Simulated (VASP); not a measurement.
# Ta2O5 (P1) in VASP: single point with r2SCAN

Aim: the single point of Ta2O5 with r2SCAN.

All numbers are computed with VASP 6.6.1; they aren't measurements. Logs are shortened: lines on timing, memory, paths and dates and some standing lists are left out, and cuts for length are marked.

**1. The cell of the first run**

The typed cell holds 7 atoms: a = 3.958 Å, b = 3.958 Å, c = 5.768 Å, α = 111.11°, β = 111.11°, γ = 80.79°.

**2. Single point, r2SCAN**

The input, POSCAR:

```
Ta2O5
1.0
    3.0140615553     -2.5646497160      0.0080547645
    3.0140615553      2.5646497160      0.0080547645
   -2.7406136253      0.0000000000      5.0749196123
Ta O
2 5
Direct
    0.2283136835      0.1530344410      0.2937755656
    0.8469655590      0.7716863165      0.7062244344
    0.6231975519      0.2069092016      0.6672948513
    0.2265414756      0.1039359672      0.9791260073
    0.2669376172      0.7132858196      0.5194740948
    0.8762874696      0.7536819612      0.0598221823
    0.7733142352      0.3570258849      0.3716533383
```

The input, INCAR.step1:

```
SYSTEM = Ta2O5
PREC = Accurate ; ENCUT = 520
ISMEAR = 0 ; SIGMA = 0.05
LREAL = .FALSE. ; LASPH = .TRUE.
NELM = 100 ; NBANDS = 35
GGA = PE ; ALGO = Normal
EDIFF = 1E-4 ; LWAVE = .TRUE.
LCHARG = .FALSE.
```

The input, INCAR.step2:

```
SYSTEM = Ta2O5
PREC = Accurate ; ENCUT = 520
EDIFF = 1E-6 ; ISMEAR = 0
SIGMA = 0.05 ; LREAL = .FALSE.
LASPH = .TRUE. ; NELM = 100
ALGO = Normal ; ISIF = 2
LWAVE = .FALSE. ; LCHARG = .TRUE.
METAGGA = R2SCAN ; LMIXTAU = .TRUE.
LELF = .TRUE. ; LVHAR = .TRUE.
NBANDS = 35 ; ISTART = 1
```

The input, KPOINTS:

```
regular mesh
0
G
  6 6 6
  0 0 0
```

Potentials or basis: VASP PAW PBE potentials, release 64 (Ta_pv, O).

Command:

```
cat potpaw_PBE.64/Ta_pv/POTCAR potpaw_PBE.64/O/POTCAR > POTCAR
cp INCAR.step1 INCAR
mpirun -np 1 vasp_std > vasp.out
cp INCAR.step2 INCAR
mpirun -np 1 vasp_std > vasp.out
```

OUTCAR:

```text
SYSTEM = Ta2O5
   PREC = Accurate
   ENCUT = 520
   EDIFF = 1E-6
   ISMEAR = 0
   LREAL = .FALSE.
   LASPH = .TRUE.
   NELM = 100
   ISIF = 2
   METAGGA = R2SCAN
   ISTART = 1

 ion  position               nearest neighbor table
   1  0.228  0.153  0.294-   4 1.75   7 1.99   6 2.02   3 2.12   5 2.13   7 2.26   5 2.48   2 3.07
                             2 3.34   2 3.34   2 3.34
   2  0.847  0.772  0.706-   3 1.86   4 1.98   7 1.99   6 2.03   5 2.17   5 2.23   3 2.44   1 3.07
                             1 3.34   1 3.34   1 3.34
   3  0.623  0.207  0.667-   2 1.86   1 2.12   2 2.44
   4  0.227  0.104  0.979-   1 1.75   2 1.98
   5  0.267  0.713  0.519-   1 2.13   2 2.17   2 2.23   1 2.48
   6  0.876  0.754  0.060-   1 2.02   2 2.03
   7  0.773  0.357  0.372-   1 1.99   2 1.99   1 2.26

  LATTYP: Found a base centered monoclinic cell.
 ALAT       =     6.0281446361
 B/A-ratio  =     0.8508918982
 C/A-ratio  =     0.9567867228
 COS(beta)  =    -0.4728168814

  Lattice vectors:

 A1 = (   3.0140615553,  -2.5646497160,   0.0080547645)
 A2 = (   3.0140615553,   2.5646497160,   0.0080547645)
 A3 = (  -2.7406136253,   0.0000000000,   5.0749196123)

Analysis of symmetry for initial positions (statically):
=====================================================================
 Subroutine PRICEL returns:
 Original cell was already a primitive cell.

 Routine SETGRP: Setting up the symmetry group for a
 base centered monoclinic supercell.

 Subroutine GETGRP returns: Found  1 space group operations
 (whereof  1 operations were pure point group operations)
 out of a pool of  4 trial point group operations.

The static configuration has the point symmetry C_1 .

Analysis of symmetry for dynamics (positions and initial velocities):
=====================================================================
 Subroutine PRICEL returns:
 Original cell was already a primitive cell.

 Routine SETGRP: Setting up the symmetry group for a
 base centered monoclinic supercell.

 Subroutine GETGRP returns: Found  1 space group operations
 (whereof  1 operations were pure point group operations)
 out of a pool of  4 trial point group operations.

The dynamic configuration has the point symmetry C_1 .

 Subroutine INISYM returns: Found  1 space group operations
 (whereof  1 operations are pure point group operations),
 and found     1 'primitive' translations

----------------------------------------------------------------------------------------

                                     Primitive cell

  volume of cell :      78.5716

  direct lattice vectors                    reciprocal lattice vectors
     3.014061555 -2.564649716  0.008054765     0.165650051 -0.194958398  0.089456154
     3.014061555  2.564649716  0.008054765     0.165650051  0.194958398  0.089456154
    -2.740613625  0.000000000  5.074919612    -0.000525830  0.000000000  0.196763492

  length of vectors
     3.957532072  3.957532072  5.767648751     0.271018671  0.271018671  0.196764194

  position of ions in fractional coordinates (direct lattice)
     0.228313683  0.153034441  0.293775566
     0.846965559  0.771686317  0.706224434
     0.623197552  0.206909202  0.667294851
     0.226541476  0.103935967  0.979126007
     0.266937617  0.713285820  0.519474095
     0.876287470  0.753681961  0.059822182
     0.773314235  0.357025885  0.371653338

  ion indices of the primitive-cell ions
   primitive index   ion index
                 1           1
                 2           2
                 3           3
                 4           4
                 5           5
                 6           6
                 7           7

----------------------------------------------------------------------------------------

 KPOINTS: regular mesh

Automatic generation of k-mesh.
 Grid dimensions read from file:
 generate k-points for:    6    6    6

 Generating k-lattice:

  Cartesian coordinates                     Fractional coordinates (reciprocal lattice)
     0.027608342 -0.032493066  0.014909359     0.166666667  0.000000000 -0.000000000
     0.027608342  0.032493066  0.014909359     0.000000000  0.166666667 -0.000000000
    -0.000087638  0.000000000  0.032793915     0.000000000  0.000000000  0.166666667

  Length of vectors
     0.045169778  0.045169778  0.032794032

  Shift w.r.t. Gamma in fractional coordinates (k-lattice)
     0.000000000  0.000000000  0.000000000

 Subroutine IBZKPT returns following result:
 ===========================================

 Found    112 irreducible k-points:

 Following reciprocal coordinates:
            Coordinates               Weight
  0.000000  0.000000  0.000000      1.000000
  0.166667  0.000000  0.000000      2.000000
 -0.000000 -0.166667  0.000000      2.000000
  0.333333  0.000000  0.000000      2.000000
 -0.000000 -0.333333 -0.000000      2.000000
  0.500000  0.000000  0.000000      1.000000
[... 16 lines left out ...]
 -0.000000 -0.166667 -0.166667      2.000000
  0.333333  0.000000  0.166667      2.000000
 [... further k-points ...]
   k-points           NKPTS =    112   k-points in BZ     NKDIM =    112   number of bands    NBANDS=     35
   number of dos      NEDOS =    301   number of ions     NIONS =      7
   total plane-waves  NPLWV =  43200
   dimension x,y,z NGX =    30 NGY =   30 NGZ =   48
   dimension x,y,z NGXF=    60 NGYF=   60 NGZF=   96
   ions per type =               2   5
   NGX,Y,Z   is equivalent  to a cutoff of  12.60, 12.60, 13.84 a.u.
   NGXF,Y,Z  is equivalent  to a cutoff of  25.20, 25.20, 27.67 a.u.
 SYSTEM =  Ta2O5
   PREC   = accura    normal or accurate (medium, high low for compatibility)
   ISTART =      1    job   : 0-new  1-cont  2-samecut
   ICHARG =      0    charge: 1-file 2-atom 10-const
   ISPIN  =      1    spin polarized calculation?
   LNONCOLLINEAR =      F non collinear calculations
   LSORBIT =      F    spin-orbit coupling
   LASPH  =      T    aspherical Exc in radial PAW
   ENCUT  =  520.0 eV  38.22 Ry    6.18 a.u.   7.36  7.36 10.72*2*pi/ulx,y,z
   NELM   =    100;   NELMIN=  2; NELMDL=  0     # of ELM steps
   EDIFF  = 0.1E-05   stopping-criterion for ELM
   LREAL  =      F    real-space projection
   EDIFFG = 0.1E-04   stopping-criterion for IOM
   NSW    =      0    number of steps for IOM
   IBRION =     -1    ionic relax: 0-MD 1-quasi-New 2-CG
   NFREE  =      0    steps in history (QN), initial steepest desc. (CG)
   ISIF   =      2    stress and relaxation
   ISYM   =      2    0-nonsym 1-usesym 2-fastsym
   POTIM  = 0.5000    time-step for ionic-motion
   TEBEG  =    0.0;   TEEND  =   0.0 temperature during run
   PSTRESS=    0.0 pullay stress
   NELECT =      52.0000    total number of electrons
   NUPDOWN=      -1.0000    fix difference up-down
   EMIN   =  10.00;   EMAX   =-10.00  energy-range for DOS
   EFERMI =   0.00;   METHOD = LEGACY
   ISMEAR =     0;   SIGMA  =   0.05  broadening in eV -4-tet -1-fermi 0-gaus
   EFERMI_NEDOS =   21; number of points for ismear=-14 and -15
   IALGO  =     38    algorithm
   IMIX   =      4    mixing-type and parameters
     AMIX     =   0.40;   BMIX     =  1.00
     AMIX_MAG =   1.60;   BMIX_MAG =  1.00
  volume/ion in A,a.u.               =      11.22        75.75
  Fermi-wavevector in a.u.,A,eV,Ry     =   1.426661  2.695998 27.692768  2.035361
  Thomas-Fermi vector in A             =   2.546914
   LORBIT       =      0    0 simple, 1 ext, 2 COOP (PROOUT), +10 PAW based schemes
   METAGGA = R2SCAN    functional components
   LHFCALC =     F    Hartree Fock is set to
   AEXX    =    0.0000 exact exchange contribution
   IVDW    =     0    specifies the selected vdW correction
   LEPSILON=     F    determine dielectric tensor
   LRPA    =     F    only Hartree local field effects (RPA)
 non-spin polarized calculation
 Gauss-broadening in eV      SIGMA  =   0.05
  energy-cutoff  :      520.00
  volume of cell :       78.57
 maximum number of plane-waves:      2136
 NGX is ok and might be reduce to    30
   NGX = 15   NGY = 15   NGZ = 21

 number of electron      52.0000008 magnetization

 Free energy of the ion-electron system (eV)
  ---------------------------------------------------
  ext. energy  EPLUGINS =         0.00000000
  ---------------------------------------------------
  free energy    TOTEN  =      -145.19810063 eV

  energy without entropy =     -145.19810063  energy(sigma->0) =     -145.19810063

 E-fermi :   3.0900     XC(G=0): -12.1036

 val. band max:        2.8194779653   @ k =   0.0000   0.0000   0.0000
 cond. band min:       5.4653579874   @ k =   0.0000   0.5000   0.0000
 fundamental gap:      2.6458800221
 Fermi energy:         3.0900116997

 k-point     1 :       0.0000    0.0000    0.0000
  band No.  band energies     occupation
      1     -33.4039      2.00000
      2     -33.1483      2.00000
      3     -32.9826      2.00000
      4     -32.9202      2.00000
      5     -32.8706      2.00000
      6     -32.6812      2.00000
[... 27 lines left out ...]
     34       9.7776      0.00000
     35      10.3425      0.00000

 k-point     2 :       0.1667    0.0000    0.0000
  band No.  band energies     occupation
      1     -33.3925      2.00000
      2     -33.1517      2.00000
      3     -32.9865      2.00000
      4     -32.9302      2.00000
      5     -32.8731      2.00000
      6     -32.7007      2.00000
[... 27 lines left out ...]
     34      10.0441      0.00000
     35      10.3286      0.00000

 k-point     3 :      -0.0000   -0.1667    0.0000
  band No.  band energies     occupation
      1     -33.3917      2.00000
      2     -33.1509      2.00000
      3     -32.9918      2.00000
      4     -32.9297      2.00000
      5     -32.8701      2.00000
      6     -32.6959      2.00000
[... 27 lines left out ...]
     34       9.9546      0.00000
     35      10.3181      0.00000
[... 723 lines left out ...]
 k-point    23 :      -0.0000   -0.1667   -0.1667
  band No.  band energies     occupation
      1     -33.3533      2.00000
      2     -33.1525      2.00000
      3     -32.9873      2.00000
      4     -32.9345      2.00000
      5     -32.8822      2.00000
      6     -32.7258      2.00000
[... 27 lines left out ...]
     34      10.0804      0.00000
     35      10.3918      0.00000

 k-point    24 :       0.3333    0.0000    0.1667
  band No.  band energies     occupation
      1     -33.3451      2.00000
      2     -33.1582      2.00000
      3     -33.0074      2.00000
      4     -32.9483      2.00000
      5     -32.8724      2.00000
      6     -32.7614      2.00000
[... 27 lines left out ...]
     34       9.9748      0.00000
     35      10.6892      0.00000

 [... further k-points ...]

------------------------ aborting loop because EDIFF is reached ----------------------------------------

  FORCE on cell =-STRESS in cart. coord.  units (eV):
  Direction    XX          YY          ZZ          XY          YZ          ZX
  --------------------------------------------------------------------------------------
  -------------------------------------------------------------------------------------
  Total        1.7927283      0.9237373      5.2928287      1.4670434     -0.5276200     -0.6664306
  in kB       36.5560631     18.8362051    107.9276623     29.9149243    -10.7588583    -13.5893877
  external PRESSURE =      54.4399768 kB  Pullay stress =       0.0000000 kB

 VOLUME and BASIS-vectors are now :
 -----------------------------------------------------------------------------
  energy-cutoff  :      520.00
  volume of cell :       78.57
      direct lattice vectors                 reciprocal lattice vectors
     3.014061555 -2.564649716  0.008054765     0.165650051 -0.194958398  0.089456154
     3.014061555  2.564649716  0.008054765     0.165650051  0.194958398  0.089456154
    -2.740613625  0.000000000  5.074919612    -0.000525830  0.000000000  0.196763492

 POSITION                                       TOTAL-FORCE (eV/Angst)
 -----------------------------------------------------------------------------------
      0.34428     -0.19306      1.49396        -2.649500      0.636984      3.742320
      2.94323     -0.19306      3.59707        -1.977646     -0.389996      1.580795
      0.67320     -1.06763      3.39315         0.404063      0.139623     -0.430252
     -1.68733     -0.31444      4.97165         2.646296     -0.316303     -3.068901
      1.53078      1.14473      2.64418        -0.195893     -0.028477     -0.002348
      4.74888     -0.31444      0.31672         1.438107      0.031742     -1.020062
      2.38836     -1.06763      1.89522         0.334575     -0.073573     -0.801551
 -----------------------------------------------------------------------------------
    total drift:                                0.001403     -0.001215     -0.000217

  FREE ENERGIE OF THE ION-ELECTRON SYSTEM (eV)
  ---------------------------------------------------
  free  energy   TOTEN  =      -145.1981006337 eV

  energy  without entropy=     -145.1981006337  energy(sigma->0) =     -145.19810063
```

Run time: 24 min. Hardware: 1 thread of Oxide Virtual Turin-like, shared host; peak memory 0.35 GiB.

What came out:

```yaml
Free_energy: -145.1981 eV
Pressure: 5.4 GPa
Largest_force: 4.629 eV/Å
Band_gap_on_the_k_mesh: 2.65 eV, indirect (least direct gap 3.05 eV)
```

Forces on the atoms (eV/Å):
```
Ta  -2.650  0.637  3.742
Ta  -1.978 -0.390  1.581
O    0.404  0.140 -0.430
O    2.646 -0.316 -3.069
O   -0.196 -0.028 -0.002
O    1.438  0.032 -1.020
O    0.335 -0.074 -0.802
```

Caveat: the cell differs from its parent crystal (all O atoms moved -0.150 Å, as atom 3 towards its neighbour atom 7 (O) at 2.277 Å); the PAW data sets were made with another functional, which shifts forces and pressure a little; spin-orbit coupling is left out, which moves the levels of the heavy elements. A k mesh can miss the band edges.
